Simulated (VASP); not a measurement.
# Cr₂B: relaxation of the cell

Cr₂B, I4/mcm (no. 140), 6 atoms in the cell. PBEsol; PAW potentials Cr_pv, B (PBE set).

## Input

INCAR.step1:
```
PREC = Accurate
ENCUT = 580
EDIFF = 1E-8
ISMEAR = 1
SIGMA = 0.2
LREAL = False
LASPH = True
ALGO = Normal
NELM = 120
LWAVE = False
LCHARG = False
GGA = PS
ISPIN = 2
MAGMOM = 3 3 3 3 0 0
LORBIT = 11
LMAXMIX = 4
IBRION = 2
ISIF = 3
NSW = 60
EDIFFG = -0.005
KPAR = 4
```

INCAR.step2, as INCAR.step1 but for:
```
- IBRION = 2
- EDIFFG = -0.005
+ IBRION = 1
+ EDIFFG = -0.001
```

KPOINTS:
```
k-points
0
Gamma
  12 12 12
```

POSCAR.step1:
```
Cr2B
1.0
   -2.5925000000      2.5925000000      2.1580000000
    2.5925000000     -2.5925000000      2.1580000000
    2.5925000000      2.5925000000     -2.1580000000
Cr B
4 2
Direct
    0.8330000000      0.6670000000      0.5000000000
    0.3330000000      0.8330000000      0.1660000000
    0.1670000000      0.3330000000      0.5000000000
    0.6670000000      0.1670000000      0.8340000000
    0.7500000000      0.7500000000      0.0000000000
    0.2500000000      0.2500000000      0.0000000000
```

Commands (each step's output is kept before the next begins):
```
cat potpaw_PBE.64/Cr_pv/POTCAR potpaw_PBE.64/B/POTCAR > POTCAR
cp INCAR.step1 INCAR
cp POSCAR.step1 POSCAR
mpirun -np 4 vasp_std > vasp.out
cp CONTCAR POSCAR
cp INCAR.step2 INCAR
mpirun -np 4 vasp_std > vasp.out
```

## Result

- Volume (A^3): 54.691
- Pressure left (GPa): 0.00
- Ionic steps: 13
- SCF steps in all: 159

Ionic steps (each pass sets up its plane waves anew for its first cell):

| Pass | Step | Energy (eV) | Largest force (eV/A) | Volume (A^3/atom) | Pressure (GPa) | SCF steps |
|---|---|---|---|---|---|---|
| 1 | 1 | -57.39242 | 0.0612 | 9.6694 | -16.30 | 17 |
| 1 | 2 | -57.12885 | 0.3906 | 8.3573 | 33.26 | 17 |
| 1 | 3 | -57.56850 | 0.1792 | 9.1338 | -0.40 | 15 |
| 1 | 4 | -57.56860 | 0.1820 | 9.1222 | -0.00 | 10 |
| 1 | 5 | -57.56855 | 0.1846 | 9.1115 | 0.37 | 10 |
| 1 | 6 | -57.57229 | 0.0570 | 9.1050 | 0.39 | 11 |
| 1 | 7 | -57.57264 | 0.0027 | 9.1023 | 0.41 | 11 |
| 1 | 8 | -57.57254 | 0.0047 | 9.1314 | -0.61 | 11 |
| 1 | 9 | -57.57274 | 0.0004 | 9.1144 | -0.02 | 11 |
| 2 | 10 | -57.57026 | 0.0005 | 9.1144 | 0.03 | 20 |
| 2 | 11 | -57.57027 | 0.0002 | 9.1163 | -0.04 | 9 |
| 2 | 12 | -57.57027 | 0.0004 | 9.1143 | 0.03 | 9 |
| 2 | 13 | -57.57027 | 0.0000 | 9.1152 | -0.00 | 8 |

The volume after each pass is 9.1144, 9.1152 A^3/atom.

Limits: The moments start parallel; another order may lie lower.

VASP 6.6.1 took 1364 s on 4 cores (Intel Xeon 6975P-C (Granite Rapids)), a shared host.
